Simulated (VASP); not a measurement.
# La3Zn (Pm-3m) in VASP: single point with PBEsol

Aim: the single point of La3Zn with PBEsol.

Program: VASP 6.6.1. These are calculated values, not measurements. Logs are shortened: lines on timing, memory, paths and dates and some standing lists are left out, and cuts for length are marked.

**1. The cell of the first run**

Symmetry: Pm-3m, No. 221, cubic system. Conventional cell: a = 4.964 Å, b = 4.964 Å, c = 4.964 Å, α = 90.00°, β = 90.00°, γ = 90.00°. La (site symmetry 4/mmm) has 8 La at 3.51 Å and 4 Zn at 3.51 Å within 4.6 Å. Zn (site symmetry m-3m) has 12 La at 3.51 Å within 4.6 Å.

**2. Single point, PBEsol**

Input file INCAR:

```
SYSTEM = La3Zn
PREC = Accurate
ENCUT = 500
EDIFF = 1E-6
ISMEAR = 1
SIGMA = 0.1
LREAL = .False.
LASPH = .True.
NELM = 200
ALGO = Normal
ISIF = 2
LWAVE = .False.
LCHARG = .False.
GGA = PS
NBANDS = 30
GGA_COMPAT = .False.
LMAXMIX = 6
```

Input file KPOINTS:

```
regular mesh
0
Gamma
  5 5 5
  0 0 0
```

Input file POSCAR:

```
La3Zn
1.0
    4.9636630000      0.0000000000      0.0000000000
    0.0000000000      4.9636630000      0.0000000000
    0.0000000000      0.0000000000      4.9636630000
La Zn
3 1
Direct
    0.0000000000      0.5000000000      0.5000000000
    0.5000000000      0.0000000000      0.5000000000
    0.5000000000      0.5000000000      0.0000000000
    0.0000000000      0.0000000000      0.0000000000
```

Potentials or basis: VASP PAW PBE potentials, release 64 (La, Zn).

On the command line:

```bash
$ cat potpaw_PBE.64/La/POTCAR potpaw_PBE.64/Zn/POTCAR > POTCAR
$ mpirun -np 1 vasp_std > vasp.out
```

OUTCAR:

```text
SYSTEM = La3Zn
   PREC = Accurate
   ENCUT = 500
   EDIFF = 1E-6
   ISMEAR = 1
   LREAL = .False.
   LASPH = .True.
   NELM = 200
   ISIF = 2
   GGA = PS

 ion  position               nearest neighbor table
   1  0.000  0.500  0.500-   2 3.51   3 3.51   3 3.51   2 3.51   2 3.51   3 3.51   3 3.51   2 3.51

   2  0.500  0.000  0.500-   1 3.51   3 3.51   3 3.51   1 3.51   3 3.51   3 3.51   1 3.51   1 3.51

   3  0.500  0.500  0.000-   1 3.51   2 3.51   1 3.51   2 3.51   2 3.51   2 3.51   1 3.51   1 3.51

   4  0.000  0.000  0.000-

  LATTYP: Found a simple cubic cell.
 ALAT       =     4.9636630000

  Lattice vectors:

 A1 = (   4.9636630000,   0.0000000000,   0.0000000000)
 A2 = (   0.0000000000,   4.9636630000,   0.0000000000)
 A3 = (   0.0000000000,   0.0000000000,   4.9636630000)

Analysis of symmetry for initial positions (statically):
=====================================================================
 Subroutine PRICEL returns:
 Original cell was already a primitive cell.

 Routine SETGRP: Setting up the symmetry group for a
 simple cubic supercell.

 Subroutine GETGRP returns: Found 48 space group operations
 (whereof 48 operations were pure point group operations)
 out of a pool of 48 trial point group operations.

The static configuration has the point symmetry O_h .

Analysis of symmetry for dynamics (positions and initial velocities):
=====================================================================
 Subroutine PRICEL returns:
 Original cell was already a primitive cell.

 Routine SETGRP: Setting up the symmetry group for a
 simple cubic supercell.

 Subroutine GETGRP returns: Found 48 space group operations
 (whereof 48 operations were pure point group operations)
 out of a pool of 48 trial point group operations.

The dynamic configuration has the point symmetry O_h .

 Subroutine INISYM returns: Found 48 space group operations
 (whereof 48 operations are pure point group operations),
 and found     1 'primitive' translations

----------------------------------------------------------------------------------------

                                     Primitive cell

  volume of cell :     122.2945

  direct lattice vectors                    reciprocal lattice vectors
     4.963663000  0.000000000  0.000000000     0.201464120  0.000000000  0.000000000
     0.000000000  4.963663000  0.000000000     0.000000000  0.201464120  0.000000000
     0.000000000  0.000000000  4.963663000     0.000000000  0.000000000  0.201464120

  length of vectors
     4.963663000  4.963663000  4.963663000     0.201464120  0.201464120  0.201464120

  position of ions in fractional coordinates (direct lattice)
     0.000000000  0.500000000  0.500000000
     0.500000000  0.000000000  0.500000000
     0.500000000  0.500000000  0.000000000
     0.000000000  0.000000000  0.000000000

  ion indices of the primitive-cell ions
   primitive index   ion index
                 1           1
                 2           2
                 3           3
                 4           4

----------------------------------------------------------------------------------------

 KPOINTS: regular mesh

Automatic generation of k-mesh.
 Grid dimensions read from file:
 generate k-points for:    5    5    5

 Generating k-lattice:

  Cartesian coordinates                     Fractional coordinates (reciprocal lattice)
     0.040292824  0.000000000  0.000000000     0.200000000  0.000000000  0.000000000
     0.000000000  0.040292824  0.000000000     0.000000000  0.200000000  0.000000000
     0.000000000  0.000000000  0.040292824     0.000000000  0.000000000  0.200000000

  Length of vectors
     0.040292824  0.040292824  0.040292824

  Shift w.r.t. Gamma in fractional coordinates (k-lattice)
     0.000000000  0.000000000  0.000000000

 Subroutine IBZKPT returns following result:
 ===========================================

 Found     10 irreducible k-points:

 Following reciprocal coordinates:
            Coordinates               Weight
  0.000000  0.000000  0.000000      1.000000
  0.200000  0.000000  0.000000      6.000000
  0.400000  0.000000  0.000000      6.000000
  0.200000  0.200000  0.000000     12.000000
  0.400000  0.200000  0.000000     24.000000
  0.400000  0.400000  0.000000     12.000000
  0.200000  0.200000  0.200000      8.000000
  0.400000  0.200000  0.200000     24.000000
  0.400000  0.400000  0.200000     24.000000
  0.400000  0.400000  0.400000      8.000000
   k-points           NKPTS =     10   k-points in BZ     NKDIM =     10   number of bands    NBANDS=     30
   number of dos      NEDOS =    301   number of ions     NIONS =      4
   total plane-waves  NPLWV =  46656
   dimension x,y,z NGX =    36 NGY =   36 NGZ =   36
   dimension x,y,z NGXF=    72 NGYF=   72 NGZF=   72
   ions per type =               3   1
   NGX,Y,Z   is equivalent  to a cutoff of  12.06, 12.06, 12.06 a.u.
   NGXF,Y,Z  is equivalent  to a cutoff of  24.11, 24.11, 24.11 a.u.
 SYSTEM =  La3Zn
   PREC   = accura    normal or accurate (medium, high low for compatibility)
   ISTART =      0    job   : 0-new  1-cont  2-samecut
   ICHARG =      2    charge: 1-file 2-atom 10-const
   ISPIN  =      1    spin polarized calculation?
   LNONCOLLINEAR =      F non collinear calculations
   LSORBIT =      F    spin-orbit coupling
   LASPH  =      T    aspherical Exc in radial PAW
   ENCUT  =  500.0 eV  36.75 Ry    6.06 a.u.   9.05  9.05  9.05*2*pi/ulx,y,z
   NELM   =    200;   NELMIN=  2; NELMDL= -5     # of ELM steps
   EDIFF  = 0.1E-05   stopping-criterion for ELM
   LREAL  =      F    real-space projection
   EDIFFG = 0.1E-04   stopping-criterion for IOM
   NSW    =      0    number of steps for IOM
   IBRION =     -1    ionic relax: 0-MD 1-quasi-New 2-CG
   NFREE  =      0    steps in history (QN), initial steepest desc. (CG)
   ISIF   =      2    stress and relaxation
   ISYM   =      2    0-nonsym 1-usesym 2-fastsym
   POTIM  = 0.5000    time-step for ionic-motion
   TEBEG  =    0.0;   TEEND  =   0.0 temperature during run
   PSTRESS=    0.0 pullay stress
   NELECT =      45.0000    total number of electrons
   NUPDOWN=      -1.0000    fix difference up-down
   EMIN   =  10.00;   EMAX   =-10.00  energy-range for DOS
   EFERMI =   0.00;   METHOD = LEGACY
   ISMEAR =     1;   SIGMA  =   0.10  broadening in eV -4-tet -1-fermi 0-gaus
   EFERMI_NEDOS =   21; number of points for ismear=-14 and -15
   IALGO  =     38    algorithm
   IMIX   =      4    mixing-type and parameters
     AMIX     =   0.40;   BMIX     =  1.00
     AMIX_MAG =   1.60;   BMIX_MAG =  1.00
  volume/ion in A,a.u.               =      30.57       206.32
  Fermi-wavevector in a.u.,A,eV,Ry     =   1.173123  2.216880 18.724562  1.376217
  Thomas-Fermi vector in A             =   2.309541
   LORBIT       =      0    0 simple, 1 ext, 2 COOP (PROOUT), +10 PAW based schemes
   GGA     = PS    functional components
   LHFCALC =     F    Hartree Fock is set to
   AEXX    =    0.0000 exact exchange contribution
   IVDW    =     0    specifies the selected vdW correction
   LEPSILON=     F    determine dielectric tensor
   LRPA    =     F    only Hartree local field effects (RPA)
 non-spin polarized calculation
 Methfessel and Paxton  Order N= 1 SIGMA  =   0.10
  energy-cutoff  :      500.00
  volume of cell :      122.29
 maximum number of plane-waves:      3116
   NGX = 19   NGY = 19   NGZ = 19

 number of electron      44.9999965 magnetization

 Free energy of the ion-electron system (eV)
  ---------------------------------------------------
  ext. energy  EPLUGINS =         0.00000000
  ---------------------------------------------------
  free energy    TOTEN  =       -17.81967237 eV

  energy without entropy =      -17.82452476  energy(sigma->0) =      -17.82128983

 E-fermi :   7.2878     XC(G=0): -10.0752

 val. band max:        7.2852152637   @ k =   0.4000   0.4000   0.2000
 cond. band min:       7.4098364067   @ k =   0.4000   0.2000   0.2000
 fundamental gap:      0.1246211430
 Fermi energy:         7.2877856480

 k-point     1 :       0.0000    0.0000    0.0000
  band No.  band energies     occupation
      1     -25.5384      2.00000
      2     -25.1348      2.00000
      3     -25.1348      2.00000
      4      -9.8488      2.00000
      5      -9.8488      2.00000
      6      -9.8488      2.00000
[... 22 lines left out ...]
     29       9.2315     -0.00000
     30       9.2349     -0.00000

 k-point     2 :       0.2000    0.0000    0.0000
  band No.  band energies     occupation
      1     -25.5056      2.00000
      2     -25.1696      2.00000
      3     -25.1342      2.00000
      4      -9.7742      2.00000
      5      -9.7742      2.00000
      6      -9.7333      2.00000
[... 22 lines left out ...]
     29       9.0815     -0.00000
     30       9.2395     -0.00000

 k-point     3 :       0.4000    0.0000    0.0000
  band No.  band energies     occupation
      1     -25.4286      2.00000
      2     -25.2499      2.00000
      3     -25.1331      2.00000
      4      -9.6147      2.00000
      5      -9.6147      2.00000
      6      -9.4080      2.00000
[... 22 lines left out ...]
     29       8.6542     -0.00000
     30       9.0865     -0.00000

 k-point     4 :       0.2000    0.2000    0.0000
  band No.  band energies     occupation
      1     -25.4750      2.00000
      2     -25.1821      2.00000
      3     -25.1529      2.00000
      4      -9.8358      2.00000
      5      -9.6966      2.00000
      6      -9.5202      2.00000
[... 154 lines left out ...]
     29       9.0403     -0.00000
     30       9.0578     -0.00000

 k-point     9 :       0.4000    0.4000    0.2000
  band No.  band energies     occupation
      1     -25.3244      2.00000
      2     -25.2560      2.00000
      3     -25.2268      2.00000
      4     -10.0628      2.00000
      5      -9.6591      2.00000
      6      -9.4202      2.00000
[... 22 lines left out ...]
     29       9.0339     -0.00000
     30       9.1288     -0.00000

 k-point    10 :       0.4000    0.4000    0.4000
  band No.  band energies     occupation
      1     -25.2937      2.00000
      2     -25.2545      2.00000
      3     -25.2545      2.00000
      4     -10.3095      2.00000
      5      -9.6608      2.00000
      6      -9.6452      2.00000
[... 22 lines left out ...]
     29       8.8954     -0.00000
     30       9.1576     -0.00000

------------------------ aborting loop because EDIFF is reached ----------------------------------------

  FORCE on cell =-STRESS in cart. coord.  units (eV):
  Direction    XX          YY          ZZ          XY          YZ          ZX
  --------------------------------------------------------------------------------------
  -------------------------------------------------------------------------------------
  Total       -1.9196393     -1.9196393     -1.9196393      0.0000000      0.0000000      0.0000000
  in kB      -25.1491526    -25.1491526    -25.1491526      0.0000000      0.0000000      0.0000000
  external PRESSURE =     -25.1491526 kB  Pullay stress =       0.0000000 kB

 VOLUME and BASIS-vectors are now :
 -----------------------------------------------------------------------------
  energy-cutoff  :      500.00
  volume of cell :      122.29
      direct lattice vectors                 reciprocal lattice vectors
     4.963663000  0.000000000  0.000000000     0.201464120  0.000000000  0.000000000
     0.000000000  4.963663000  0.000000000     0.000000000  0.201464120  0.000000000
     0.000000000  0.000000000  4.963663000     0.000000000  0.000000000  0.201464120

 POSITION                                       TOTAL-FORCE (eV/Angst)
 -----------------------------------------------------------------------------------
      0.00000      2.48183      2.48183         0.000000      0.000000      0.000000
      2.48183      0.00000      2.48183         0.000000      0.000000      0.000000
      2.48183      2.48183      0.00000         0.000000      0.000000      0.000000
      0.00000      0.00000      0.00000         0.000000      0.000000      0.000000
 -----------------------------------------------------------------------------------
    total drift:                                0.000000      0.000000      0.000000

  FREE ENERGIE OF THE ION-ELECTRON SYSTEM (eV)
  ---------------------------------------------------
  free  energy   TOTEN  =       -17.8196723656 eV

  energy  without entropy=      -17.8245247605  energy(sigma->0) =      -17.82128983
```

Run time: 48 s. Hardware: 1 thread of Intel Xeon 8481C, shared host; peak memory 0.22 GiB.

What came out:

```
Free energy            : -17.8197 eV
Pressure               : -2.5 GPa
Band gap on the k mesh : zero (an odd number of electrons rules out a gap without spin polarisation)
```

Levels at points of the mesh, in eV from the Fermi level:
```
           k point  band 19  band 20  band 21  band 22  band 23  band 24  band 25  band 26  band 27  band 28
(0.00, 0.00, 0.00)    -2.77    -0.92    -0.92    -0.92    -0.85    -0.85     1.31     1.31     1.31     1.53
```

Caveat: the PAW data sets were made with another functional, which shifts forces and pressure a little; spin-orbit coupling is left out, which moves the levels of the heavy elements.

The gap in the log of VASP goes by the Fermi energy; the results here count the filled bands.